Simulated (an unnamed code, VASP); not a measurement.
# SnSe2: VASP beside the unnamed code

Wanted: the spread between two codes on one cell, functional and k mesh. The cell is taken from a series of runs on this material, whose earlier steps may have relaxed, scaled, displaced or heated it; both programs get it as it stands.

Method: plane waves, with VASP 6.6.1 beside it; PBEsol, in the unnamed code.

In doubt: the program warns that the response may not be converged on this k-mesh, which bears on the force constants and all frequencies.

### Step 1. Starting point

Symmetry: P-3m1, No. 164, trigonal system. The conventional cell has a = 3.811 Å, b = 3.811 Å, c = 6.136 Å, α = 90.00°, β = 90.00°, γ = 120.00°. Nearest to Sn lie 6 Se at 2.71 Å. Nearest to Se lie 3 Sn at 2.71 Å. Farther neighbours and most contacts between anions are not listed.

### Step 2. The unnamed code: zone-centre phonons, PBEsol

The unnamed code runs on its default PAW (the set named soft_2) files.

Second derivatives magnify differences that forces hide, and they need a tight electronic threshold.

File input.yaml:

```yaml
crystal:
  lattice:
    - [3.8110001075, 0.0, 0.0]
    - [-1.9055000537, 3.3004229069, 0.0]
    - [0.0, 0.0, 6.136]
  atoms:
    - { symbol: Sn, position: [0.0, 0.0, 0.0] }
    - { symbol: Se, position: [0.3333333333, 0.6666666667, 0.2588430553] }
    - { symbol: Se, position: [0.6666666667, 0.3333333333, 0.7411569447] }
kpoints:
  mp_grid: { grid: [9, 9, 6] }
hamiltonian:
  xc: pbesol
scf:
  occupations: { method: fixed }
output:
  eigenvalues: true
phonons:
  method: dfpt
  dielectric: true
  rigid_motions: translations
```

The run is started by

```console
> dft run input.yaml --threads 4 --pin off --max-ram 9216MiB --backend cpu --events-out ev --progress --plain --runs-dir out
```

Numbers of over 12 decimals in the logs are rounded to 6 here.

Log:

```text
Engine: dft, aarch64-unknown-linux-gnu
Pseudopotentials: kind: paw
Pseudopotential: Sn, paw, valence charge 14, recommended cutoff 420 eV (normal), Sn.paw
Pseudopotential: Se, paw, valence charge 16, recommended cutoff 420 eV (normal), Se.paw
Functional definition: PBEsol
  exchange = pbesol_x
  correlation = pbesol_c
Crystal: 3 atoms, lattice volume = 77.178 Å³
Basis set: ecut = 420 eV, 1485 PW (Γ), exchange–correlation on 54×54×90 points (8 copies of the dense FFT grid, shifted against one another)
Bands: 28, of which v1, the nominal top of the filled ones, is band 23 counted from 1 (22 counted from 0)
Symmetry: 12 space group operations
k-points: 140 of 486 (irreducible under 2 space group operations, time reversal used)
Non-local potential: Sn, projectors of the file, l = 0: 2, l = 1: 2, l = 2: 2, l = 3: 2
Non-local potential: Se, projectors of the file, l = 0: 2, l = 1: 2, l = 2: 3, l = 3: 1
PAW form: soft (Blöchl's): semilocal exchange-correlation on the pseudo side does not see the compensation charge
PAW frozen core: Sn, regenerated for the run's functional, and the local potential with it (the file was generated under x = pbe(κ = 0.804, μ = 0.219515), c = pbe(β = 0.066725))
PAW frozen core: Se, regenerated for the run's functional, and the local potential with it (the file was generated under x = pbe(κ = 0.804, μ = 0.219515), c = pbe(β = 0.066725))
PAW one-centre angular grid: Sn, 590 points (default); XC on 64 Gauss nodes
PAW one-centre angular grid: Se, 590 points (default); XC on 64 Gauss nodes
Initial density: superposition of atomic densities (neutral atoms: chi_scale 0, normalization atom), corrected by the library's trained network
Initial wavefunctions: pseudopotential atomic-orbital guess
Functional: x = pbesol(κ = 0.804, μ = 0.123457), c = pbesol(β = 0.046)
SCF iter   1: F=—  HF=-16799.222673 eV  |F-HF|=—  |Δ(HF+E_count)|=         —  Δρ=2.19e-3  dr2=3.59e-3  ethr=1.77e-3  ⟨swp⟩=5.0  Hψ=14257  notcnv=0  defer=409
preconditioner: auto → Resta (q_TF=auto, 2.503 Å⁻¹)  ε∞=2.8  [insulator: Δε(μ)=0.475 eV  Ē_g=15.974 eV  n_scr=22 (ndim 8)  ℏωp=21.6 eV  f_vac=0.057  ε∞_Penn≈2.8]
SCF iter   2: F=—  HF=-16799.219768 eV  |F-HF|=—  |Δ(HF+E_count)|=   2.90e-3  Δρ=1.06e-3  dr2=7.64e-4  ethr=7.80e-6  ⟨swp⟩=3.0  Hψ=8566  notcnv=0  defer=416
SCF iter   3: F=—  HF=-16799.219735 eV  |F-HF|=—  |Δ(HF+E_count)|=   3.34e-5  Δρ=3.28e-4  dr2=6.66e-5  ethr=1.66e-6  ⟨swp⟩=2.0  Hψ=5884  notcnv=0  defer=416
SCF iter   4: F=—  HF=-16799.219751 eV  |F-HF|=—  |Δ(HF+E_count)|=   1.60e-5  Δρ=1.13e-4  dr2=1.07e-5  ethr=1.45e-7  ⟨swp⟩=2.0  Hψ=5518  notcnv=0  defer=231
SCF iter   5: F=—  HF=-16799.219755 eV  |F-HF|=—  |Δ(HF+E_count)|=   4.17e-6  Δρ=2.27e-5  dr2=6.45e-7  ethr=2.32e-8  ⟨swp⟩=2.0  Hψ=4841  notcnv=0  defer=147
SCF iter   6: F=—  HF=-16799.219755 eV  |F-HF|=—  |Δ(HF+E_count)|=   2.15e-7  Δρ=9.01e-6  dr2=6.60e-8  ethr=1.40e-9  ⟨swp⟩=2.0  Hψ=4780  notcnv=0  defer=140
SCF iter   7: F=—  HF=-16799.219756 eV  |F-HF|=—  |Δ(HF+E_count)|=   1.23e-7  Δρ=1.85e-6  dr2=3.21e-9  ethr=1.44e-10  ⟨swp⟩=2.0  Hψ=4891  notcnv=0  defer=140
SCF iter   8: F=—  HF=-16799.219756 eV  |F-HF|=—  |Δ(HF+E_count)|=   8.01e-9  Δρ=3.48e-7  dr2=1.44e-10  ethr=6.99e-12  ⟨swp⟩=2.0  Hψ=4900  notcnv=0  defer=140
SCF iter   9: F=-16799.219756 eV  HF=-16799.219756 eV  |F-HF|=0.00e0  |Δ(HF+E_count)|=  3.20e-10  Δρ=5.86e-8  dr2=3.87e-12  ethr=1.00e-12  ⟨swp⟩=11.6  Hψ=22352  notcnv=0
SCF 1 converged in 9 iterations: F = -16799.219756 eV  dr2 = 3.87e-12
  greatest PAW one-centre occupation: 1.000 electrons in one spin orbital (limit 2), on the Se atom at site 2 (counted from 0), in its partial waves of l = 2
NSCF: frozen V_eff on 4 k-points
DFPT response loops at Γ: preconditioner auto → Resta (q_TF=auto, 2.503 Å⁻¹)  ε∞=11.2 (no band partly filled); β = 1.00, the filter's whole step (`scf.mixing.beta` (0.50) is not read by the response loops at its default; to damp them type it under 1.00, their step now; it binds the ground state too); Broyden in place of MSR1
── the response to a field inside a basis, on 14×14×8 k-points: an SCF that follows is theirs, and a resumed run solves both again ──
Bands: 24, of which v1, the nominal top of the filled ones, is band 23 counted from 1 (22 counted from 0)
k-points: 420 of 1568 (irreducible under 4 space group operations)
Initial density: handed on by an earlier stage of this run
Initial wavefunctions: pseudopotential atomic-orbital guess (no wavefunctions were taken with the density)
Eigensolver: Dense (420 Hₖ)
SCF iter   1: F=—  HF=-16799.213094 eV  |F-HF|=—  |Δ(HF+E_count)|=         —  Δρ=8.33e-5  dr2=2.88e-6  ethr=1.00e-1
preconditioner: auto → Resta (q_TF=auto, 2.503 Å⁻¹)  ε∞=3.8  [insulator: Δε(μ)=0.498 eV  Ē_g=12.947 eV  n_scr=22 (ndim 8)  ℏωp=21.6 eV  f_vac=0.054  ε∞_Penn≈3.8]
SCF iter   2: F=—  HF=-16799.213094 eV  |F-HF|=—  |Δ(HF+E_count)|=   4.58e-7  Δρ=4.61e-5  dr2=8.02e-7  ethr=6.27e-9
SCF iter   3: F=—  HF=-16799.213095 eV  |F-HF|=—  |Δ(HF+E_count)|=   6.88e-7  Δρ=1.86e-5  dr2=1.67e-7  ethr=1.74e-9
SCF iter   4: F=-16799.213095 eV  HF=-16799.213095 eV  |F-HF|=6.27e-9  |Δ(HF+E_count)|=   1.25e-7  Δρ=2.59e-6  dr2=5.30e-9  ethr=3.63e-10
SCF 1 converged in 4 iterations: F = -16799.213095 eV  dr2 = 5.30e-9
DFPT response loops at Γ: preconditioner auto → Resta (q_TF=auto, 2.503 Å⁻¹)  ε∞=11.0 (no band partly filled); β = 1.00, the filter's whole step (`scf.mixing.beta` (0.50) is not read by the response loops at its default; to damp them type it under 1.00, their step now; it binds the ground state too); Broyden in place of MSR1
WARN: field response: inside a basis, on 14×14×8 points, no mesh in reach settles it: take ε∞, Z* and everything formed from them with what they may err, as stated (eps_inf_uncertainty, zstar_uncertainty_e), and compare with field_mesh: kpoints on a denser kpoints.mp_grid
WARN: field response: ε∞ stands inside a basis, on 14×14×8 points; the force constants stand on the 9×9×6 k-mesh, whose period is 9.41 times the interband length at k = (0.0000, 0.0000, 0.0000), direct gap 1.007 eV, under 14: take them and everything formed from them as unconverged, and compare with a denser kpoints.mp_grid
SCF converged after 9 iterations
Free energy (F): -16799.219756 eV
Harris-Foulkes:  -16799.219756 eV  (|F-HF|=0.00e0)
Internal energy: -16799.219756 eV  (E = F + TS)
E sigma→0 (E₀):  -16799.219756 eV
Fermi energy:    8.040861 eV
--- Per-component energies (eV) ---
  E_band       = -862.777240
  E_kinetic    = 424.987229
  E_local      = -5973.198756  (includes V_loc(G=0)·N_el)
  E_nonlocal   = -1214.411624
  E_hartree    = 3059.010283
  E_xc         = -584.634245
  E_vxc        = -291.825596  (∫ρ·V_xc dr)
  E_paw        = -7805.399955  (= ΣΔE_a)
  E_vpaw       = 73.652162  (= ΣTr[D̂ρ^β])
  E_aug_tail   = -0.001224  (compensation charges beyond the density's cutoff)
  E_ewald      = -4707.873204
  E_core_change = 2.301741  (= ΣΔE_core)
  E_smearing   = -0.000000  (= −TS)
  E_closure    = -0.000000  (closes the sum)
  Σ components = -16799.219756   (vs F -16799.219756, Δ=0.00e0)
--- Band table (eV; the first three rows and the last of 140) ---
  k-point 0: bands = [... 19 lower, 7.4689, 7.7026, 7.7026, 7.9196, 8.9262, 11.0269, 12.6479, 12.6479, ... 1 higher]
  k-point 1: bands = [... 19 lower, 7.4237, 7.4237, 7.7662, 7.7662, 9.5354, 11.0256, 12.5664, 12.5664, ... 1 higher]
  k-point 2: bands = [... 19 lower, 7.3651, 7.3651, 7.8625, 7.8625, 10.2169, 10.9883, 12.4112, 12.4112, ... 1 higher]
  k-point 139: bands = [... 19 lower, 4.6399, 5.4434, 7.2133, 7.3369, 10.1005, 12.3776, 13.2904, 13.7828, ... 1 higher]
--- Phonons (Γ-DFPT): 4 representative perturbations + reference, on 140 of 486 k-points (Σ response iterations 12) ---
  k mesh reduced under 2 symmetry operations, with k and −k counted as one. Each operation leaves every solved perturbation unchanged. A smaller set is not considered because the run solves the response to a homogeneous field
  ASR residual: 1.485e-4 → 0.000e0 eV/Å²; symmetrization residual: 3.964e-5 eV/Å²
  ASR residual per site (eV/Å²): 1.44e-4 1.49e-4 1.49e-4
  Γ frequencies (cm⁻¹): 0.00 0.00 0.00 119.17 119.17 144.72 144.72 180.73 244.70
  ε∞ (high-frequency dielectric tensor):
       12.716893    -0.000000     0.000000
        0.000000    12.716893     0.000000
        0.000000     0.000000    11.001889
  ε⁰ (static dielectric tensor: ions relaxed, cell fixed):
       24.542004     0.000000     0.000000
        0.000000    24.542004     0.000000
        0.000000     0.000000    11.741452
  ε⁰ − ε∞ (ionic part):
       11.825111     0.000000     0.000000
        0.000000    11.825111     0.000000
        0.000000     0.000000     0.739563
  softest optical mode at Γ: 119.17 cm⁻¹; the repairs (sum rule, projections) moved no ω² at Γ by more than (1.32 cm⁻¹)²
  Born effective charges Z* (e; rows j = field, columns β = displacement):
    site 0:
         5.13085    0.00000   -0.00000
         0.00000    5.13085   -0.00000
        -0.00000   -0.00000    2.16959
    site 1:
        -2.56543   -0.00000   -0.00000
        -0.00000   -2.56543    0.00000
         0.00000    0.00000   -1.08479
    site 2:
        -2.56543   -0.00000    0.00000
        -0.00000   -2.56543    0.00000
         0.00000    0.00000   -1.08479
  Z* charge neutrality: 4.807e-3 e pre-enforcement
  solved inside a basis spanned on kpoints, on 14×14×8 k-points, which do not settle them: ε∞ is read to err by 7.4e-2, Z* by 4.7e-2 e (field_mesh: kpoints solves on kpoints); Z* is corrected for what the basis lacks
  optical modes at Γ without the LO–TO term, one row a degenerate level:
      ω (cm⁻¹)  modes    IR ((D/Å)²/amu)
        119.17      2             0.0000
        144.72      2            17.9234
        180.73      1             0.0000
        244.70      1             1.6024
  optical modes at Γ + LO–TO along q̂ = [1.0000, 0.0000, 0.0000]:
      ω (cm⁻¹)  modes    IR ((D/Å)²/amu)
        119.17      2             0.0000
        144.72      1             8.9617
[...]
optical modes at Γ + LO–TO along q̂ = [0.0000, 1.0000, 0.0000]:
      ω (cm⁻¹)  modes    IR ((D/Å)²/amu)
[...]
144.72      1             8.9617
        180.73      1             0.0000
        201.04      1             8.9617
        244.70      1             1.6024
  optical modes at Γ + LO–TO along q̂ = [0.0000, 0.0000, 1.0000]:
      ω (cm⁻¹)  modes    IR ((D/Å)²/amu)
        119.17      2             0.0000
        144.72      2            17.9234
        180.73      1             0.0000
        252.79      1             1.6024
```

Elapsed: 3.4 min, on 4 threads of Arm Neoverse V1, shared host; peak memory 2.6 GiB.

(Part 1 of 3 ends here.)

[Lines on the potential files, build, host, timing and source positions are cut from VASP's logs without a mark.]

[Logs are printed without paths, hosts, clocks, repeated set-up lines and the standing remarks that a program may print on its own settings, such as how far it seeks lower states.]

[Hosts, paths, dates, database ids (printed as entryN), source tags and the programs' standing remarks are cut or masked in the printed files.]

[VASP runs that did not converge can be left out without a line of their own.]
